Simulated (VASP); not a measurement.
# KMnF3 (Pm-3m) in VASP: single point with PBEsol

Aim: the single point of KMnF3 with PBEsol.

All numbers are computed with VASP 6.6.1; they aren't measurements. Logs are shortened: lines on timing, memory, paths and dates and some standing lists are left out, and cuts for length are marked.

### Step 1. The cell of the first run

The structure is cubic, space group Pm-3m (No. 221). The conventional cell has a = 4.181 Å, b = 4.181 Å, c = 4.181 Å, α = 90.00°, β = 90.00°, γ = 90.00°. Within 3.9 Å of K (site symmetry m-3m) lie 12 F at 2.96 Å and 8 Mn at 3.62 Å. Within 2.8 Å of Mn (site symmetry m-3m) lie 6 F at 2.09 Å. F (site symmetry 4/mmm) has 2 Mn at 2.09 Å within 2.8 Å.

### Step 2. Single point, PBEsol, collinear spin, ferromagnetic start

INCAR reads:

```
SYSTEM = KMnF3
PREC = Accurate
ENCUT = 520
EDIFF = 1E-7
ISMEAR = 0
SIGMA = 0.02
LREAL = .FALSE.
LASPH = .TRUE.
NELM = 150
ALGO = Normal
ISIF = 2
LWAVE = .FALSE.
LCHARG = .FALSE.
ISPIN = 2
MAGMOM = 0 4.62 0 0 0
LORBIT = 11
LMAXMIX = 4
GGA = PS
NBANDS = 34
```

KPOINTS reads:

```
Automatic mesh
0
G
  8 8 8
  0 0 0
```

POSCAR reads:

```
KMnF3
1.0
    4.1809425714      0.0000000000      0.0000000000
    0.0000000000      4.1809425714      0.0000000000
    0.0000000000      0.0000000000      4.1809425714
K Mn F
1 1 3
Direct
    0.5000000000      0.5000000000      0.5000000000
    0.0000000000      0.0000000000      0.0000000000
    0.5000000000      0.0000000000      0.0000000000
    0.0000000000      0.5000000000      0.0000000000
    0.0000000000      0.0000000000      0.5000000000
```

Potentials or basis: VASP PAW PBE potentials, release 64 (K_sv, Mn_pv, F).

The run is started by

```console
$ cat potpaw_PBE.64/K_sv/POTCAR potpaw_PBE.64/Mn_pv/POTCAR potpaw_PBE.64/F/POTCAR > POTCAR
$ mpirun -np 1 vasp_std > vasp.out
```

OUTCAR:

```text
SYSTEM = KMnF3
   PREC = Accurate
   ENCUT = 520
   EDIFF = 1E-7
   ISMEAR = 0
   LREAL = .FALSE.
   LASPH = .TRUE.
   NELM = 150
   ISIF = 2
   ISPIN = 2
   LORBIT = 11
   GGA = PS

 ion  position               nearest neighbor table
   1  0.500  0.500  0.500-
   2  0.000  0.000  0.000-   3 2.09   4 2.09   5 2.09   5 2.09   4 2.09   3 2.09
   3  0.500  0.000  0.000-   2 2.09   2 2.09
   4  0.000  0.500  0.000-   2 2.09   2 2.09
   5  0.000  0.000  0.500-   2 2.09   2 2.09

  LATTYP: Found a simple cubic cell.
 ALAT       =     4.1809425714

  Lattice vectors:

 A1 = (   4.1809425714,   0.0000000000,   0.0000000000)
 A2 = (   0.0000000000,   4.1809425714,   0.0000000000)
 A3 = (   0.0000000000,   0.0000000000,   4.1809425714)

Analysis of symmetry for initial positions (statically):
=====================================================================
 Subroutine PRICEL returns:
 Original cell was already a primitive cell.

 Routine SETGRP: Setting up the symmetry group for a
 simple cubic supercell.

 Subroutine GETGRP returns: Found 48 space group operations
 (whereof 48 operations were pure point group operations)
 out of a pool of 48 trial point group operations.

The static configuration has the point symmetry O_h .

Analysis of symmetry for dynamics (positions and initial velocities):
=====================================================================
 Subroutine PRICEL returns:
 Original cell was already a primitive cell.

 Routine SETGRP: Setting up the symmetry group for a
 simple cubic supercell.

 Subroutine GETGRP returns: Found 48 space group operations
 (whereof 48 operations were pure point group operations)
 out of a pool of 48 trial point group operations.

The dynamic configuration has the point symmetry O_h .

Analysis of structural, dynamic, and magnetic symmetry:
=====================================================================
 Subroutine PRICEL returns:
 Original cell was already a primitive cell.

 Routine SETGRP: Setting up the symmetry group for a
 simple cubic supercell.

 Subroutine GETGRP returns: Found 48 space group operations
 (whereof 48 operations were pure point group operations)
 out of a pool of 48 trial point group operations.

The overall configuration has the point symmetry O_h .

 Subroutine INISYM returns: Found 48 space group operations
 (whereof 48 operations are pure point group operations),
 and found     1 'primitive' translations

----------------------------------------------------------------------------------------

                                     Primitive cell

  volume of cell :      73.0841

  direct lattice vectors                    reciprocal lattice vectors
     4.180942571  0.000000000  0.000000000     0.239180516  0.000000000  0.000000000
     0.000000000  4.180942571  0.000000000     0.000000000  0.239180516  0.000000000
     0.000000000  0.000000000  4.180942571     0.000000000  0.000000000  0.239180516

  length of vectors
     4.180942571  4.180942571  4.180942571     0.239180516  0.239180516  0.239180516

  position of ions in fractional coordinates (direct lattice)
     0.500000000  0.500000000  0.500000000
     0.000000000  0.000000000  0.000000000
     0.500000000  0.000000000  0.000000000
     0.000000000  0.500000000  0.000000000
     0.000000000  0.000000000  0.500000000

  ion indices of the primitive-cell ions
   primitive index   ion index
                 1           1
                 2           2
                 3           3
                 4           4
                 5           5

----------------------------------------------------------------------------------------

 KPOINTS: Automatic mesh

Automatic generation of k-mesh.
 Grid dimensions read from file:
 generate k-points for:    8    8    8

 Generating k-lattice:

  Cartesian coordinates                     Fractional coordinates (reciprocal lattice)
     0.029897564  0.000000000  0.000000000     0.125000000  0.000000000  0.000000000
     0.000000000  0.029897564  0.000000000     0.000000000  0.125000000  0.000000000
     0.000000000  0.000000000  0.029897564     0.000000000  0.000000000  0.125000000

  Length of vectors
     0.029897564  0.029897564  0.029897564

  Shift w.r.t. Gamma in fractional coordinates (k-lattice)
     0.000000000  0.000000000  0.000000000

 Subroutine IBZKPT returns following result:
 ===========================================

 Found     35 irreducible k-points:

 Following reciprocal coordinates:
            Coordinates               Weight
  0.000000  0.000000  0.000000      1.000000
  0.125000  0.000000  0.000000      6.000000
  0.250000  0.000000  0.000000      6.000000
  0.375000  0.000000  0.000000      6.000000
  0.500000  0.000000  0.000000      3.000000
  0.125000  0.125000  0.000000     12.000000
[... 16 lines left out ...]
  0.375000  0.375000  0.125000     24.000000
  0.500000  0.375000  0.125000     24.000000
 [... further k-points ...]
   k-points           NKPTS =     35   k-points in BZ     NKDIM =     35   number of bands    NBANDS=     34
   number of dos      NEDOS =    301   number of ions     NIONS =      5
   total plane-waves  NPLWV =  32768
   dimension x,y,z NGX =    32 NGY =   32 NGZ =   32
   dimension x,y,z NGXF=    64 NGYF=   64 NGZF=   64
   ions per type =               1   1   3
   NGX,Y,Z   is equivalent  to a cutoff of  12.72, 12.72, 12.72 a.u.
   NGXF,Y,Z  is equivalent  to a cutoff of  25.45, 25.45, 25.45 a.u.
 SYSTEM =  KMnF3
   PREC   = accura    normal or accurate (medium, high low for compatibility)
   ISTART =      0    job   : 0-new  1-cont  2-samecut
   ICHARG =      2    charge: 1-file 2-atom 10-const
   ISPIN  =      2    spin polarized calculation?
   LNONCOLLINEAR =      F non collinear calculations
   LSORBIT =      F    spin-orbit coupling
   LASPH  =      T    aspherical Exc in radial PAW
   ENCUT  =  520.0 eV  38.22 Ry    6.18 a.u.   7.77  7.77  7.77*2*pi/ulx,y,z
   NELM   =    150;   NELMIN=  2; NELMDL= -5     # of ELM steps
   EDIFF  = 0.1E-06   stopping-criterion for ELM
   LREAL  =      F    real-space projection
   EDIFFG = 0.1E-05   stopping-criterion for IOM
   NSW    =      0    number of steps for IOM
   IBRION =     -1    ionic relax: 0-MD 1-quasi-New 2-CG
   NFREE  =      0    steps in history (QN), initial steepest desc. (CG)
   ISIF   =      2    stress and relaxation
   ISYM   =      2    0-nonsym 1-usesym 2-fastsym
   POTIM  = 0.5000    time-step for ionic-motion
   TEBEG  =    0.0;   TEEND  =   0.0 temperature during run
   PSTRESS=    0.0 pullay stress
   NELECT =      43.0000    total number of electrons
   NUPDOWN=      -1.0000    fix difference up-down
   EMIN   =  10.00;   EMAX   =-10.00  energy-range for DOS
   EFERMI =   0.00;   METHOD = LEGACY
   ISMEAR =     0;   SIGMA  =   0.02  broadening in eV -4-tet -1-fermi 0-gaus
   EFERMI_NEDOS =   21; number of points for ismear=-14 and -15
   IALGO  =     38    algorithm
   IMIX   =      4    mixing-type and parameters
     AMIX     =   0.40;   BMIX     =  1.00
     AMIX_MAG =   1.60;   BMIX_MAG =  1.00
  volume/ion in A,a.u.               =      14.62        98.64
  Fermi-wavevector in a.u.,A,eV,Ry     =   1.371798  2.592322 25.603842  1.881829
  Thomas-Fermi vector in A             =   2.497462
   LORBIT       =     11    0 simple, 1 ext, 2 COOP (PROOUT), +10 PAW based schemes
   GGA     = PS    functional components
   LHFCALC =     F    Hartree Fock is set to
   AEXX    =    0.0000 exact exchange contribution
   IVDW    =     0    specifies the selected vdW correction
   LEPSILON=     F    determine dielectric tensor
   LRPA    =     F    only Hartree local field effects (RPA)
 spin polarized calculation
 Gauss-broadening in eV      SIGMA  =   0.02
  energy-cutoff  :      520.00
  volume of cell :       73.08
 maximum number of plane-waves:      1996
 NGX is ok and might be reduce to    32
   NGX = 15   NGY = 15   NGZ = 15

 number of electron      42.9999949 magnetization       4.9999985

 Free energy of the ion-electron system (eV)
  ---------------------------------------------------
  ext. energy  EPLUGINS =         0.00000000
  ---------------------------------------------------
  free energy    TOTEN  =       -29.23925615 eV

  energy without entropy =      -29.23925615  energy(sigma->0) =      -29.23925615

 E-fermi :   3.2207     XC(G=0):  -9.6959

 val. band max:        3.1288874418   @ k =   0.5000   0.5000   0.5000
 cond. band min:       4.2041999719   @ k =   0.0000   0.0000   0.0000
 fundamental gap:      1.0753125301
 Fermi energy:         3.2207207754

 spin component 1

 k-point     1 :       0.0000    0.0000    0.0000
  band No.  band energies     occupation
      1     -47.0872      1.00000
      2     -47.0872      1.00000
      3     -47.0872      1.00000
      4     -27.4653      1.00000
      5     -21.5322      1.00000
      6     -21.0883      1.00000
[... 853 lines left out ...]
     32      12.1243      0.00000
     33      12.1255      0.00000

 [... further k-points ...]

 spin component 2

 k-point     1 :       0.0000    0.0000    0.0000
  band No.  band energies     occupation
      1     -42.2091      1.00000
      2     -42.2091      1.00000
      3     -42.2091      1.00000
      4     -27.4647      1.00000
      5     -21.3625      1.00000
      6     -20.9289      1.00000
[... 853 lines left out ...]
     32      12.3801      0.00000
     33      13.2460      0.00000

 [... further k-points ...]

 [bands above 33 left out]

------------------------ aborting loop because EDIFF is reached ----------------------------------------

  FORCE on cell =-STRESS in cart. coord.  units (eV):
  Direction    XX          YY          ZZ          XY          YZ          ZX
  --------------------------------------------------------------------------------------
  -------------------------------------------------------------------------------------
  Total        0.0134920      0.0134920      0.0134920     -0.0000000      0.0000000      0.0000000
  in kB        0.2957760      0.2957760      0.2957760     -0.0000000      0.0000000      0.0000000
  external PRESSURE =       0.2957760 kB  Pullay stress =       0.0000000 kB

 VOLUME and BASIS-vectors are now :
 -----------------------------------------------------------------------------
  energy-cutoff  :      520.00
  volume of cell :       73.08
      direct lattice vectors                 reciprocal lattice vectors
     4.180942571  0.000000000  0.000000000     0.239180516  0.000000000  0.000000000
     0.000000000  4.180942571  0.000000000     0.000000000  0.239180516  0.000000000
     0.000000000  0.000000000  4.180942571     0.000000000  0.000000000  0.239180516

 POSITION                                       TOTAL-FORCE (eV/Angst)
 -----------------------------------------------------------------------------------
      2.09047      2.09047      2.09047         0.000000      0.000000      0.000000
      0.00000      0.00000      0.00000         0.000000      0.000000      0.000000
      2.09047      0.00000      0.00000         0.000000      0.000000      0.000000
      0.00000      2.09047      0.00000         0.000000      0.000000      0.000000
      0.00000      0.00000      2.09047         0.000000      0.000000      0.000000
 -----------------------------------------------------------------------------------
    total drift:                                0.000000      0.000000     -0.000000

  FREE ENERGIE OF THE ION-ELECTRON SYSTEM (eV)
  ---------------------------------------------------
  free  energy   TOTEN  =       -29.2392561478 eV

  energy  without entropy=      -29.2392561478  energy(sigma->0) =      -29.23925615

 total charge

# of ion       s       p       d       tot
------------------------------------------
    1        1.951   5.569   0.019   7.539
    2        0.181   6.171   4.975  11.327
    3        1.731   4.350   0.000   6.081
    4        1.731   4.350   0.000   6.081
    5        1.731   4.350   0.000   6.081
--------------------------------------------------
tot          7.326  24.790   4.994  37.110

 magnetization (x)

# of ion       s       p       d       tot
------------------------------------------
    1       -0.000   0.000   0.000   0.000
    2        0.027   0.026   4.509   4.561
    3        0.007   0.061   0.000   0.068
    4        0.007   0.061   0.000   0.068
    5        0.007   0.061   0.000   0.068
--------------------------------------------------
tot          0.047   0.209   4.509   4.765
```

It took 2.6 min on 1 thread of AMD EPYC 7R43 (Zen 3), shared host; peak memory 0.25 GiB.

Results:

* Free energy: -29.2393 eV
* Pressure: 0.0 GPa
* Band gap on the k mesh: 1.08 eV (least direct gap 1.94 eV)
* Net moment: 5.00 μB per cell
* Site moments: K +0.00; Mn +4.56; F +0.07 μB
* Valence electrons inside the program's atomic spheres: K 7.54; Mn 11.33; F 6.08

Levels at points of the mesh, in eV from the valence-band top:
Spin up:
| k point | band 20 | band 21 | band 22 | band 23 | band 24 | band 25 | band 26 | band 27 | band 28 | band 29 |
| --- | --- | --- | --- | --- | --- | --- | --- | --- | --- | --- |
| (0.00, 0.00, 0.00) | -2.82 | -2.82 | -2.82 | -2.14 | -2.14 | 1.08 | 4.98 | 4.98 | 7.35 | 7.35 |
| (0.50, 0.00, 0.00) | -2.80 | -2.21 | -2.21 | -2.13 | -1.13 | 4.13 | 4.22 | 5.83 | 7.18 | 7.18 |
| (0.50, 0.50, 0.00) | -2.21 | -2.21 | -1.91 | -1.73 | 0.00 | 5.07 | 6.09 | 6.31 | 6.31 | 7.59 |
| (0.50, 0.50, 0.50) | -1.89 | -1.89 | -1.89 | 0.00 | 0.00 | 4.86 | 4.86 | 4.86 | 7.75 | 8.05 |
Spin down:
```tsv
k point	band 16	band 17	band 18	band 19	band 20	band 21	band 22	band 23
(0.00, 0.00, 0.00)	-5.35	-5.17	-5.17	-5.17	1.41	1.41	1.41	1.66
(0.50, 0.00, 0.00)	-5.67	-5.53	-5.30	-5.30	1.48	1.94	1.94	2.28
(0.50, 0.50, 0.00)	-5.79	-5.61	-5.61	-4.85	1.94	1.94	2.30	2.47
(0.50, 0.50, 0.50)	-6.46	-4.83	-4.83	-4.83	2.32	2.32	2.32	3.91
```

Caveat: the PAW data sets were made with another functional, which shifts forces and pressure a little; a cell with one magnetic atom can't hold antiferromagnetic order, which such compounds often take.
